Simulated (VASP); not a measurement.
## Core-hole spectrum of Ta2O5

Wanted: the near-edge structure of Ta2O5. The cell has space group P2/m, a computed entry that need not be the common form of this compound. The start is a computed cell from the Materials Project.

Program: VASP 6.6.1. Level of theory: r2SCAN; plane waves and PAW (Ta_pv, O), in the first sound run; inputs show where later runs differ. Results are calculated unless marked as measured.

## Step 1: The host crystal

It takes space group P2/m (No. 10, monoclinic). The conventional cell has a = 3.841 Å, b = 3.863 Å, c = 6.778 Å, α = 90.00°, β = 105.57°, γ = 90.00°. Ta has 6 O at 1.90 to 2.21 Å nearest. O has 2 Ta at 1.93 Å nearest. Nearest to O lie 3 Ta at 1.98 to 2.21 Å. Nearest to O lie 2 Ta at 1.90 Å. Farther neighbours and most contacts between anions are not listed.

## Step 2: Relaxation

The atoms are relaxed first inside the given cell, which is kept (ISIF = 2), since local probes depend on the positions.

Contents of INCAR:

```
SYSTEM = Ta2O5
PREC = Accurate
ENCUT = 520
EDIFF = 1E-06
NELM = 100
ISMEAR = 0
SIGMA = 0.05
LREAL = .FALSE.
ALGO = Normal
METAGGA = R2SCAN
LASPH = .TRUE.
NBANDS = 33
LWAVE = .FALSE.
LCHARG = .FALSE.
KPAR = 8
IBRION = 2
NSW = 60
ISIF = 2
EDIFFG = -0.01
```

Contents of POSCAR:

```
Ta2O5
1.0
    3.8414080139      0.0000000000      0.0000000000
    0.0000000000      3.8627157500      0.0000000000
   -1.8189421445      0.0000000000      6.5289594201
Ta O
2 5
Direct
    0.6495307300      0.0000000000      0.7913145300
    0.3504692700      0.0000000000      0.2086854700
    0.6621243000      0.5000000000      0.7983292900
    0.3378757000      0.5000000000      0.2016707100
    0.1897605700      0.0000000000      0.8706212500
    0.8102394300      0.0000000000      0.1293787500
    0.5000000000      0.0000000000      0.5000000000
```

Contents of KPOINTS:

```
Automatic mesh
0
Gamma
6 5 3
0 0 0
```

The projector-augmented-wave data sets are Ta_pv and O (PBE family, release 64).

Command:

```bash
> mpirun -np 8 vasp_std
```

Output:

```text
[banner, memory and clock lines left out]
running    8 mpi-ranks, on    1 nodes
 distrk:  each k-point on    1 cores,    8 groups
 distr:  one band on    1 cores,    1 groups

 POSCAR found type information on POSCAR TaO
 POSCAR found :  2 types and       7 ions
|                                                                             |
|           W    W    AA    RRRRR   N    N  II  N    N   GGGG   !!!           |
|           W    W   A  A   R    R  NN   N  II  NN   N  G    G  !!!           |
|           W    W  A    A  R    R  N N  N  II  N N  N  G       !!!           |
|           W WW W  AAAAAA  RRRRR   N  N N  II  N  N N  G  GGG   !            |
|           WW  WW  A    A  R   R   N   NN  II  N   NN  G    G                |
|           W    W  A    A  R    R  N    N  II  N    N   GGGG   !!!           |
|                                                                             |
|     For optimal performance we recommend to set                             |
|       NCORE = 2 up to number-of-cores-per-socket                            |
|     NCORE specifies how many cores store one orbital (NPAR=cpu/NCORE).      |
|     This setting can greatly improve the performance of VASP for DFT.       |
|     The default, NCORE=1 might be grossly inefficient on modern             |
|     multi-core architectures or massively parallel machines. Do your        |
|     Unfortunately you need to use the default for GW and RPA                |
|     calculations (for HF NCORE is supported but not extensively tested      |
|     yet).                                                                   |
|                                                                             |

|                                                                             |
|               ----> ADVICE to this user running VASP <----                  |
|                                                                             |
|     You enforced a specific xc type in the INCAR file but a different       |
|     [... a line on the potential file left out ...]
|     I HOPE YOU KNOW WHAT YOU ARE DOING!                                     |
|                                                                             |

 LDA part: xc-table for (None), standard interpolation
 POSCAR, INCAR and KPOINTS ok, starting setup
 FFT: planning ... GRIDC
 FFT: planning ... GRID_SOFT
 FFT: planning ... GRID
 WAVECAR not read
 entering main loop
       N       E                     dE             d eps       ncg     rms          rms(c)
DAV:   1     0.379753969786E+03    0.37975E+03   -0.30097E+04  1980   0.159E+03
DAV:   2    -0.148358640413E+03   -0.52811E+03   -0.51558E+03  2486   0.436E+02
DAV:   3    -0.179297255634E+03   -0.30939E+02   -0.30823E+02  2354   0.110E+02
DAV:   4    -0.179717040472E+03   -0.41978E+00   -0.41915E+00  2382   0.140E+01
DAV:   5    -0.179724096372E+03   -0.70559E-02   -0.70509E-02  2389   0.172E+00    0.509E+01
DAV:   6    -0.147952461184E+03    0.31772E+02   -0.47336E+01  2400   0.498E+01    0.185E+01
DAV:   7    -0.148477431112E+03   -0.52497E+00   -0.21428E+00  2470   0.953E+00    0.977E+00
DAV:   8    -0.148550987926E+03   -0.73557E-01   -0.45507E-01  2259   0.485E+00    0.155E+00
DAV:   9    -0.148529478372E+03    0.21510E-01   -0.10716E-01  2351   0.195E+00    0.500E-01
DAV:  10    -0.148531531471E+03   -0.20531E-02   -0.88568E-03  2345   0.666E-01    0.305E-01
DAV:  11    -0.148532034488E+03   -0.50302E-03   -0.14950E-03  2351   0.289E-01    0.190E-01
DAV:  12    -0.148531862766E+03    0.17172E-03   -0.11711E-03  2242   0.197E-01    0.211E-02
DAV:  13    -0.148531866257E+03   -0.34911E-05   -0.99979E-05  2494   0.627E-02    0.143E-02
DAV:  14    -0.148531868663E+03   -0.24064E-05   -0.78484E-06  2513   0.219E-02    0.602E-03
DAV:  15    -0.148531870400E+03   -0.17370E-05   -0.35552E-06  2181   0.110E-02    0.210E-03
DAV:  16    -0.148531870678E+03   -0.27841E-06   -0.14482E-07  1189   0.298E-03
   1 F= -.14853187E+03 E0= -.14853187E+03  d E =-.148532E+03
 curvature:   0.00 expect dE= 0.000E+00 dE for cont linesearch  0.000E+00
 trial: gam= 0.00000 g(F)=  0.889E-04 g(S)=  0.000E+00 ort = 0.000E+00 (trialstep = 0.100E+01)
 search vector abs. value=  0.889E-04
 bond charge predicted
       N       E                     dE             d eps       ncg     rms          rms(c)
DAV:   1    -0.148531792243E+03    0.78157E-04   -0.15851E-02  1990   0.911E-01    0.306E-02
DAV:   2    -0.148531936731E+03   -0.14449E-03   -0.13123E-03  2007   0.227E-01    0.173E-02
DAV:   3    -0.148531938406E+03   -0.16748E-05   -0.17152E-05  2577   0.278E-02    0.993E-03
DAV:   4    -0.148531938487E+03   -0.81686E-07   -0.22316E-06  1627   0.113E-02
   2 F= -.14853194E+03 E0= -.14853194E+03  d E =-.678090E-04
[... from here on, the cycles between the ionic steps are left out ...]
   3 F= -.14853196E+03 E0= -.14853196E+03  d E =-.921611E-04
   4 F= -.14853200E+03 E0= -.14853200E+03  d E =-.347747E-04
   5 F= -.14853201E+03 E0= -.14853201E+03  d E =-.446327E-04
   6 F= -.14853200E+03 E0= -.14853200E+03  d E =-.383917E-04
   7 F= -.14853201E+03 E0= -.14853201E+03  d E =-.464194E-04
   8 F= -.14853201E+03 E0= -.14853201E+03  d E =-.448824E-04
   9 F= -.14853201E+03 E0= -.14853201E+03  d E =-.463414E-04
 curvature:  -0.24 expect dE=-0.828E-05 dE for cont linesearch -0.260E-10
 trial: gam= 0.26463 g(F)=  0.348E-04 g(S)=  0.000E+00 ort =-0.166E-06 (trialstep = 0.530E+00)
 search vector abs. value=  0.524E-04
 bond charge predicted
       N       E                     dE             d eps       ncg     rms          rms(c)
DAV:   1    -0.148532016646E+03   -0.74860E-05   -0.39502E-03  1980   0.397E-01    0.129E-02
DAV:   2    -0.148532020635E+03   -0.39896E-05   -0.94612E-05  2182   0.637E-02    0.680E-03
DAV:   3    -0.148532020159E+03    0.47601E-06   -0.18628E-06  1966   0.961E-03
  10 F= -.14853202E+03 E0= -.14853202E+03  d E =-.109783E-04
 trial-energy change:   -0.000011  1 .order   -0.000009   -0.000018   -0.000001
 step:   0.5456(harm=  0.5456)  dis= 0.00045  next Energy=  -148.532019 (dE=-0.949E-05)
 reached required accuracy - stopping structural energy minimisation
```

Wall time 8.8 min (8 MPI ranks of AMD EPYC 7R43, shared host); peak memory 1.9 GiB.

The logs omit lines about the potential files and the build; timing stands in the text.

OUTCAR, selected parts (step 2):

```text
ion  position               nearest neighbor table
   1  0.650  0.000  0.791-   7 1.90   3 1.93   3 1.93   5 1.98   5 2.00   6 2.21   2 3.33   2 3.34

  LATTYP: Found a simple monoclinic cell.
 ALAT       =     3.8414080139
 B/A-ratio  =     1.0055468557
 C/A-ratio  =     1.7643530617
 COS(beta)  =    -0.2683755528

 Subroutine GETGRP returns: Found  4 space group operations
 (whereof  4 operations were pure point group operations)

The static configuration has the point symmetry C_2h.

 Found     30 irreducible k-points:

   k-points           NKPTS =     30   k-points in BZ     NKDIM =     30   number of bands    NBANDS=     33

   dimension x,y,z NGX =    30 NGY =   30 NGZ =   50
   dimension x,y,z NGXF=    60 NGYF=   60 NGZF=  100

   ENCUT  =  520.0 eV  38.22 Ry    6.18 a.u.   7.14  7.18 12.60*2*pi/ulx,y,z

   NELECT =      52.0000    total number of electrons

 k-points in reciprocal lattice and weights: Automatic mesh
   0.00000000  0.00000000  0.00000000       0.011
   0.16666667  0.00000000  0.00000000       0.022
   0.33333333  0.00000000  0.00000000       0.022
   0.50000000  0.00000000  0.00000000       0.011
   0.00000000  0.20000000  0.00000000       0.022
   0.16666667  0.20000000  0.00000000       0.044
   0.33333333  0.20000000  0.00000000       0.044
   0.50000000  0.20000000  0.00000000       0.022
   0.00000000  0.40000000  0.00000000       0.022
[...]
-0.33333333  0.40000000  0.33333333       0.044
  -0.16666667  0.40000000  0.33333333       0.044

 average (electrostatic) potential at core
       1 -47.7086       2 -47.7086       3 -76.3073       4 -76.3073       5 -77.2515
       6 -77.2515       7 -77.2902

 E-fermi :   0.8629

 k-point     1 :       0.0000    0.0000    0.0000
  band No.  band energies     occupation
    ...
     22      -0.4301      2.00000
     23      -0.3630      2.00000
     24      -0.1909      2.00000
     25      -0.0419      2.00000
     26       0.0281      2.00000
     27       3.3439      0.00000
     28       3.7243      0.00000
     29       3.8659      0.00000
     30       5.4097      0.00000
     31       5.4371      0.00000
    ...

 k-point     2 :       0.1667    0.0000    0.0000
  band No.  band energies     occupation
    ...
     22      -0.5662      2.00000
     23      -0.5367      2.00000
     24      -0.2024      2.00000
     25      -0.1578      2.00000
     26      -0.1188      2.00000
     27       3.7421      0.00000
     28       3.9990      0.00000
     29       4.1565      0.00000
     30       4.5464      0.00000
     31       5.5979      0.00000
    ...

 k-point     3 :       0.3333    0.0000    0.0000
  band No.  band energies     occupation
    ...
     22      -0.7968      2.00000
     23      -0.6658      2.00000
     24      -0.4551      2.00000
     25      -0.3222      2.00000
     26      -0.0910      2.00000
     27       3.6352      0.00000
     28       4.0917      0.00000
     29       4.8010      0.00000
     30       5.1432      0.00000
     31       5.8200      0.00000
    ...

  Total        0.2123780      0.1462473      0.1090678      0.0000000      0.0000000     -0.0954116
  in kB        3.5123106      2.4186405      1.8037650      0.0000000      0.0000000     -1.5779186
  external PRESSURE =       2.5782387 kB  Pullay stress =       0.0000000 kB

  energy-cutoff  :      520.00
  volume of cell :       96.88
      direct lattice vectors                 reciprocal lattice vectors
     3.841408014  0.000000000  0.000000000     0.260321215  0.000000000  0.072524456
     0.000000000  3.862715750  0.000000000     0.000000000  0.258885216  0.000000000
    -1.818942145  0.000000000  6.528959420     0.000000000  0.000000000  0.153163764

 POSITION                                       TOTAL-FORCE (eV/Angst)
 -----------------------------------------------------------------------------------
      1.05158      0.00000      5.16638         0.004712     -0.000000     -0.001285
      0.97088      0.00000      1.36258        -0.004712     -0.000000      0.001285
      1.08965      1.93136      5.21428        -0.004459     -0.000000      0.002776
      0.93281      1.93136      1.31468         0.004459      0.000000     -0.002776
     -0.85634      0.00000      5.68309         0.003925     -0.000000      0.002979
      2.87881      0.00000      0.84587        -0.003925     -0.000000     -0.002979
      1.01123      0.00000      3.26448        -0.000000     -0.000000      0.000000
 -----------------------------------------------------------------------------------
    total drift:                               -0.000000     -0.000000      0.000000

  FREE ENERGIE OF THE ION-ELECTRON SYSTEM (eV)
  ---------------------------------------------------
  free  energy   TOTEN  =      -148.5320201591 eV

  energy  without entropy=     -148.5320201591  energy(sigma->0) =     -148.53202016

 reached required accuracy - stopping structural energy minimisation

[... 3 further parts left out ...]
```

The PAW data sets were made with PBE, which is usual practice but a small mismatch for other functionals. The run keeps the 4 symmetry operations of its start, so it cannot find a distortion of lower symmetry.

No atom moved by 0.005 Å in the relaxation.

This step gave:

```yaml
free_energy_toten: -148.5320 eV
fermi_energy: 0.8629 eV
pressure: 0.2578 GPa
```

At r2SCAN, with these data sets, the largest force is down to 0.0053 eV/Å.

(Continued in part 2 of 5.)

[Lines on the potential files, build, host, timing and source positions are cut from VASP's logs without a mark.]

[Logs are printed without paths, hosts, clocks, repeated set-up lines and the standing remarks that a program may print on its own settings, such as how far it seeks lower states.]

[Hosts, paths, dates, database ids (printed as entryN), source tags and the programs' standing remarks are cut or masked in the printed files.]
